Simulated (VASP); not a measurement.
**Mg: relaxation of cell and atoms with PBEsol**

The system is Mg.

```xyz
2
Lattice="3.2093 0.0000 0.0000 -1.6046 2.7793 0.0000 0.0000 0.0000 5.2103" Properties=species:S:1:pos:R:3 pbc="T T T"
Mg    0.0000    1.8529    1.3026
Mg    1.6047    0.9264    3.9077
```

```yaml
Program: VASP 6.6.1
Task: relaxation of cell and atoms
Functional: PBEsol
Potentials_or_basis: VASP PAW PBE potentials, release 64 (Mg)
Cutoff: 600 eV
k_mesh: 9 × 9 × 4
Occupations: gaussian, width 0.1 eV
Spin: no spin polarisation
Target_pressure: 8.05 GPa
Dipole_correction: no
Further_INCAR_settings: ALGO = Normal; EDIFF = 1e-07; IBRION = 2; EDIFFG = -0.05; NSW = 80; ISIF = 3
```

```
Relaxed volume                                         : 19.25 Å³/atom
Relaxed cell                                           : a = 3.015 Å, b = 3.015 Å, c = 4.890 Å, α = 90.00°, β = 90.00°, γ = 120.00°
Space group after relaxing (to 0.05 Å)                 : P6_3/mmc (No. 194)
Energy change on relaxing (the enthalpy is what falls) : +70.2 meV/atom
Ionic steps                                            : 3
Pressure after relaxing                                : 8.1 GPa
Band gap on the k mesh                                 : zero (band 2 reaches 4.54 eV, above the bottom of band 3 at 2.35 eV)
```

Stress tensor (GPa, compression positive):
```
7.91 0.00 0.00
0.00 7.91 0.00
0.00 0.00 8.41
```

The path:
```csv
step,energy change (eV),largest force (eV/Å),pressure (GPa),volume (Å³)
1,0.0000,0.0000,-1.11,46.47
2,0.1618,0.0000,8.80,38.10
3,0.1404,0.0000,8.08,38.51
```

Final structure:
```xyz
2
Lattice="3.0155 0.0000 0.0000 -1.5077 2.6115 0.0000 0.0000 0.0000 4.8897" Properties=species:S:1:pos:R:3 pbc="T T T"
Mg    0.0000    1.7410    1.2224
Mg    1.5077    0.8705    3.6673
```

Levels at points of the mesh, in eV from the Fermi level:
```
           k point  band 1  band 2  band 3  band 4  band 5  band 6
(0.00, 0.00, 0.00)   -7.55   -1.80   -1.05   12.13   12.13   12.62
(0.00, 0.00, 0.50)   -5.99   -5.99    5.77    5.77   12.90   12.90
```

It took 17 s on 1 thread of Intel(R) Xeon(R) Platinum 8559C (Emerald Rapids), with other jobs on the host, peak memory 0.18 GiB.

Caveat: the cell is relaxed towards a set pressure, so the enthalpy falls and the energy may rise; the volume moved by over 15 % at a fixed basis, so the end points are rough; the PAW data sets were made with another functional, which shifts forces and pressure a little; the relaxation stopped at a loose force limit of 0.05 eV/Å, so its end isn't a converged minimum.
